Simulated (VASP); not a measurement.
# EuSn3 (Pm-3m) in VASP: single point with r2SCAN

Aim: the single point of EuSn3 with r2SCAN.

Program: VASP 6.6.1. These are calculated values, not measurements. Logs are shortened: lines on timing, memory, paths and dates and some standing lists are left out, and cuts for length are marked.

## (1) The cell of the first run

The structure is cubic, space group Pm-3m (No. 221). Conventional cell: a = 4.764 Å, b = 4.764 Å, c = 4.764 Å, α = 90.00°, β = 90.00°, γ = 90.00°. Eu (site symmetry m-3m) has 12 Sn at 3.37 Å within 4.4 Å. Within 4.4 Å of Sn (site symmetry 4/mmm) lie 4 Eu at 3.37 Å and 8 Sn at 3.37 Å.

## (2) Single point, r2SCAN, collinear spin, ferromagnetic start

The input, POSCAR:

```
EuSn3
1.0
    4.7644140000      0.0000000000      0.0000000000
    0.0000000000      4.7644140000      0.0000000000
    0.0000000000      0.0000000000      4.7644140000
Eu Sn
1 3
Direct
    0.0000000000      0.0000000000      0.0000000000
    0.0000000000      0.5000000000      0.5000000000
    0.5000000000      0.5000000000      0.0000000000
    0.5000000000      0.0000000000      0.5000000000
```

The input, INCAR.step1:

```
SYSTEM = EuSn3
PREC = Accurate ; ENCUT = 520
ISMEAR = 1 ; SIGMA = 0.15
LREAL = .FALSE. ; LASPH = .TRUE.
NELM = 150 ; ISPIN = 2
MAGMOM = 9.1 0 0 0 ; LMAXMIX = 6
NBANDS = 42 ; GGA = PE
ALGO = Normal ; EDIFF = 1E-4
LWAVE = .TRUE. ; LCHARG = .FALSE.
```

The input, INCAR.step2:

```
SYSTEM = EuSn3
PREC = Accurate ; ENCUT = 520
EDIFF = 1E-6 ; ISMEAR = 1
SIGMA = 0.15 ; LREAL = .FALSE.
LASPH = .TRUE. ; NELM = 150
ALGO = Normal ; ISIF = 2
LWAVE = .FALSE. ; LCHARG = .TRUE.
ISPIN = 2 ; MAGMOM = 9.1 0 0 0
LORBIT = 11 ; LMAXMIX = 6
METAGGA = R2SCAN ; LMIXTAU = .TRUE.
LELF = .TRUE. ; LVHAR = .TRUE.
NBANDS = 42 ; ISTART = 1
```

The input, KPOINTS:

```
Automatic mesh
0
G
  5 5 5
  0 0 0
```

Potentials or basis: VASP PAW PBE potentials, release 64 (Eu, Sn_d).

Run with:

```console
> cat potpaw_PBE.64/Eu/POTCAR potpaw_PBE.64/Sn_d/POTCAR > POTCAR
> cp INCAR.step1 INCAR
> mpirun -np 1 vasp_std > vasp.out
> cp INCAR.step2 INCAR
> mpirun -np 1 vasp_std > vasp.out
```

OUTCAR:

```text
SYSTEM = EuSn3
   PREC = Accurate
   ENCUT = 520
   EDIFF = 1E-6
   ISMEAR = 1
   LREAL = .FALSE.
   LASPH = .TRUE.
   NELM = 150
   ISIF = 2
   ISPIN = 2
   LORBIT = 11
   METAGGA = R2SCAN
   ISTART = 1

 ion  position               nearest neighbor table
   1  0.000  0.000  0.000-   2 3.37   3 3.37   4 3.37   2 3.37   4 3.37   2 3.37   3 3.37   2 3.37
                             3 3.37   4 3.37   4 3.37   3 3.37
   2  0.000  0.500  0.500-   1 3.37   3 3.37   4 3.37   1 3.37   3 3.37   1 3.37   4 3.37   1 3.37
                             3 3.37   4 3.37   3 3.37   4 3.37
   3  0.500  0.500  0.000-   1 3.37   2 3.37   4 3.37   2 3.37   4 3.37   1 3.37   4 3.37   4 3.37
                             1 3.37   2 3.37   2 3.37   1 3.37
   4  0.500  0.000  0.500-   1 3.37   2 3.37   3 3.37   1 3.37   3 3.37   2 3.37   3 3.37   3 3.37
                             1 3.37   2 3.37   1 3.37   2 3.37

  LATTYP: Found a simple cubic cell.
 ALAT       =     4.7644140000

  Lattice vectors:

 A1 = (   4.7644140000,   0.0000000000,   0.0000000000)
 A2 = (   0.0000000000,   4.7644140000,   0.0000000000)
 A3 = (   0.0000000000,   0.0000000000,   4.7644140000)

Analysis of symmetry for initial positions (statically):
=====================================================================
 Subroutine PRICEL returns:
 Original cell was already a primitive cell.

 Routine SETGRP: Setting up the symmetry group for a
 simple cubic supercell.

 Subroutine GETGRP returns: Found 48 space group operations
 (whereof 48 operations were pure point group operations)
 out of a pool of 48 trial point group operations.

The static configuration has the point symmetry O_h .

Analysis of symmetry for dynamics (positions and initial velocities):
=====================================================================
 Subroutine PRICEL returns:
 Original cell was already a primitive cell.

 Routine SETGRP: Setting up the symmetry group for a
 simple cubic supercell.

 Subroutine GETGRP returns: Found 48 space group operations
 (whereof 48 operations were pure point group operations)
 out of a pool of 48 trial point group operations.

The dynamic configuration has the point symmetry O_h .

Analysis of structural, dynamic, and magnetic symmetry:
=====================================================================
 Subroutine PRICEL returns:
 Original cell was already a primitive cell.

 Routine SETGRP: Setting up the symmetry group for a
 simple cubic supercell.

 Subroutine GETGRP returns: Found 48 space group operations
 (whereof 48 operations were pure point group operations)
 out of a pool of 48 trial point group operations.

The overall configuration has the point symmetry O_h .

 Subroutine INISYM returns: Found 48 space group operations
 (whereof 48 operations are pure point group operations),
 and found     1 'primitive' translations

----------------------------------------------------------------------------------------

                                     Primitive cell

  volume of cell :     108.1505

  direct lattice vectors                    reciprocal lattice vectors
     4.764414000  0.000000000  0.000000000     0.209889401  0.000000000  0.000000000
     0.000000000  4.764414000  0.000000000     0.000000000  0.209889401  0.000000000
     0.000000000  0.000000000  4.764414000     0.000000000  0.000000000  0.209889401

  length of vectors
     4.764414000  4.764414000  4.764414000     0.209889401  0.209889401  0.209889401

  position of ions in fractional coordinates (direct lattice)
     0.000000000  0.000000000  0.000000000
     0.000000000  0.500000000  0.500000000
     0.500000000  0.500000000  0.000000000
     0.500000000  0.000000000  0.500000000

  ion indices of the primitive-cell ions
   primitive index   ion index
                 1           1
                 2           2
                 3           3
                 4           4

[... 25 lines left out ...]

 Following reciprocal coordinates:
            Coordinates               Weight
  0.000000  0.000000  0.000000      1.000000
  0.200000  0.000000  0.000000      6.000000
  0.400000  0.000000  0.000000      6.000000
  0.200000  0.200000  0.000000     12.000000
  0.400000  0.200000  0.000000     24.000000
  0.400000  0.400000  0.000000     12.000000
  0.200000  0.200000  0.200000      8.000000
  0.400000  0.200000  0.200000     24.000000
  0.400000  0.400000  0.200000     24.000000
  0.400000  0.400000  0.400000      8.000000
   k-points           NKPTS =     10   k-points in BZ     NKDIM =     10   number of bands    NBANDS=     42
   number of dos      NEDOS =    301   number of ions     NIONS =      4
   total plane-waves  NPLWV =  46656
   dimension x,y,z NGX =    36 NGY =   36 NGZ =   36
   dimension x,y,z NGXF=    72 NGYF=   72 NGZF=   72
   ions per type =               1   3
   NGX,Y,Z   is equivalent  to a cutoff of  12.56, 12.56, 12.56 a.u.
   NGXF,Y,Z  is equivalent  to a cutoff of  25.12, 25.12, 25.12 a.u.
 SYSTEM =  EuSn3
   PREC   = accura    normal or accurate (medium, high low for compatibility)
   ISTART =      1    job   : 0-new  1-cont  2-samecut
   ICHARG =      0    charge: 1-file 2-atom 10-const
   ISPIN  =      2    spin polarized calculation?
   LNONCOLLINEAR =      F non collinear calculations
   LSORBIT =      F    spin-orbit coupling
   LASPH  =      T    aspherical Exc in radial PAW
   ENCUT  =  520.0 eV  38.22 Ry    6.18 a.u.   8.86  8.86  8.86*2*pi/ulx,y,z
   NELM   =    150;   NELMIN=  2; NELMDL=  0     # of ELM steps
   EDIFF  = 0.1E-05   stopping-criterion for ELM
   LREAL  =      F    real-space projection
   EDIFFG = 0.1E-04   stopping-criterion for IOM
   NSW    =      0    number of steps for IOM
   IBRION =     -1    ionic relax: 0-MD 1-quasi-New 2-CG
   NFREE  =      0    steps in history (QN), initial steepest desc. (CG)
   ISIF   =      2    stress and relaxation
   ISYM   =      2    0-nonsym 1-usesym 2-fastsym
   POTIM  = 0.5000    time-step for ionic-motion
   TEBEG  =    0.0;   TEEND  =   0.0 temperature during run
   PSTRESS=    0.0 pullay stress
   NELECT =      59.0000    total number of electrons
   NUPDOWN=      -1.0000    fix difference up-down
   EMIN   =  10.00;   EMAX   =-10.00  energy-range for DOS
   EFERMI =   0.00;   METHOD = LEGACY
   ISMEAR =     1;   SIGMA  =   0.15  broadening in eV -4-tet -1-fermi 0-gaus
   EFERMI_NEDOS =   21; number of points for ismear=-14 and -15
   IALGO  =     38    algorithm
   IMIX   =      4    mixing-type and parameters
     AMIX     =   0.40;   BMIX     =  1.00
     AMIX_MAG =   1.60;   BMIX_MAG =  1.00
  volume/ion in A,a.u.               =      27.04       182.46
  Fermi-wavevector in a.u.,A,eV,Ry     =   1.337671  2.527832 24.345775  1.789364
  Thomas-Fermi vector in A             =   2.466202
   LORBIT       =     11    0 simple, 1 ext, 2 COOP (PROOUT), +10 PAW based schemes
   METAGGA = R2SCAN    functional components
   LHFCALC =     F    Hartree Fock is set to
   AEXX    =    0.0000 exact exchange contribution
   IVDW    =     0    specifies the selected vdW correction
   LEPSILON=     F    determine dielectric tensor
   LRPA    =     F    only Hartree local field effects (RPA)
 spin polarized calculation
 Methfessel and Paxton  Order N= 1 SIGMA  =   0.15
  energy-cutoff  :      520.00
  volume of cell :      108.15
 maximum number of plane-waves:      2945
 NGX is ok and might be reduce to    36
   NGX = 17   NGY = 17   NGZ = 17

 number of electron      59.0000018 magnetization       6.9926414

 Free energy of the ion-electron system (eV)
  ---------------------------------------------------
  ext. energy  EPLUGINS =         0.00000000
  ---------------------------------------------------
  free energy    TOTEN  =      -115.68370677 eV

  energy without entropy =     -115.68999478  energy(sigma->0) =     -115.68580277

 E-fermi :   7.1150     XC(G=0): -11.3088

 val. band max:        7.0513937141   @ k =   0.4000   0.0000   0.0000
 cond. band min:       7.1860714776   @ k =   0.4000   0.2000   0.2000
 fundamental gap:      0.1346777634
 Fermi energy:         7.1149693798

 spin component 1

 k-point     1 :       0.0000    0.0000    0.0000
  band No.  band energies     occupation
      1     -35.8094      1.00000
      2     -15.0707      1.00000
      3     -15.0707      1.00000
      4     -15.0707      1.00000
      5     -15.0635      1.00000
      6     -14.9591      1.00000
[... 429 lines left out ...]
     40      12.4352      0.00000
     41      12.4352      0.00000
 Fermi energy:         7.1149693798

 spin component 2

 k-point     1 :       0.0000    0.0000    0.0000
  band No.  band energies     occupation
      1     -32.1861      1.00000
      2     -15.0736      1.00000
      3     -15.0736      1.00000
      4     -15.0736      1.00000
      5     -15.0612      1.00000
      6     -14.9576      1.00000
[... 429 lines left out ...]
     40      12.8632      0.00000
     41      12.9732      0.00000
 [bands above 41 left out]

------------------------ aborting loop because EDIFF is reached ----------------------------------------

  FORCE on cell =-STRESS in cart. coord.  units (eV):
  Direction    XX          YY          ZZ          XY          YZ          ZX
  --------------------------------------------------------------------------------------
  -------------------------------------------------------------------------------------
  Total       -0.2761797     -0.2761797     -0.2761797     -0.0000000      0.0000000     -0.0000000
  in kB       -4.0914181     -4.0914181     -4.0914181     -0.0000000      0.0000000     -0.0000000
  external PRESSURE =      -4.0914181 kB  Pullay stress =       0.0000000 kB

 VOLUME and BASIS-vectors are now :
 -----------------------------------------------------------------------------
  energy-cutoff  :      520.00
  volume of cell :      108.15
      direct lattice vectors                 reciprocal lattice vectors
     4.764414000  0.000000000  0.000000000     0.209889401  0.000000000  0.000000000
     0.000000000  4.764414000  0.000000000     0.000000000  0.209889401  0.000000000
     0.000000000  0.000000000  4.764414000     0.000000000  0.000000000  0.209889401

 POSITION                                       TOTAL-FORCE (eV/Angst)
 -----------------------------------------------------------------------------------
      0.00000      0.00000      0.00000         0.000000      0.000000      0.000000
      0.00000      2.38221      2.38221         0.000000      0.000000      0.000000
      2.38221      2.38221      0.00000         0.000000      0.000000      0.000000
      2.38221      0.00000      2.38221         0.000000      0.000000      0.000000
 -----------------------------------------------------------------------------------
    total drift:                                0.000000      0.000000      0.000000

  FREE ENERGIE OF THE ION-ELECTRON SYSTEM (eV)
  ---------------------------------------------------
  free  energy   TOTEN  =      -115.6837067676 eV

  energy  without entropy=     -115.6899947841  energy(sigma->0) =     -115.68580277

 total charge

# of ion       s       p       d       f       tot
--------------------------------------------------
    1        2.039   5.776   0.404   6.602  14.821
    2        1.203   1.079   9.962   0.000  12.244
    3        1.203   1.079   9.962   0.000  12.244
    4        1.203   1.079   9.962   0.000  12.244
--------------------------------------------------
tot          5.648   9.014  30.289   6.602  51.554

 magnetization (x)

# of ion       s       p       d       f       tot
--------------------------------------------------
    1       -0.022  -0.188   0.092   6.579   6.461
    2       -0.004   0.010   0.002   0.000   0.008
    3       -0.004   0.010   0.002   0.000   0.008
    4       -0.004   0.010   0.002   0.000   0.008
--------------------------------------------------
tot         -0.034  -0.159   0.099   6.579   6.485
```

Wall time 3.8 min (1 thread of Intel Xeon Platinum 8488C (Sapphire Rapids), shared host); peak memory 0.3 GiB.

Results:

```yaml
Free_energy: -115.6837 eV
Pressure: -0.4 GPa
Band_gap_on_the_k_mesh: zero (filled and empty bands overlap)
Net_moment: 6.99 μB per cell
Site_moments: Eu +6.46; Sn +0.01 μB
Valence_electrons_inside_the_program's_atomic_spheres: Eu 14.82; Sn 12.24
```

Caveat: the PAW data sets were made with another functional, which shifts forces and pressure a little; spin-orbit coupling is left out, which moves the levels of the heavy elements; semilocal functionals describe open f shells poorly, which spoils levels, moments and volumes. The state reached can hang on the start; a lower one may exist.

The gap in the log of VASP goes by the Fermi energy; the results here count the filled bands.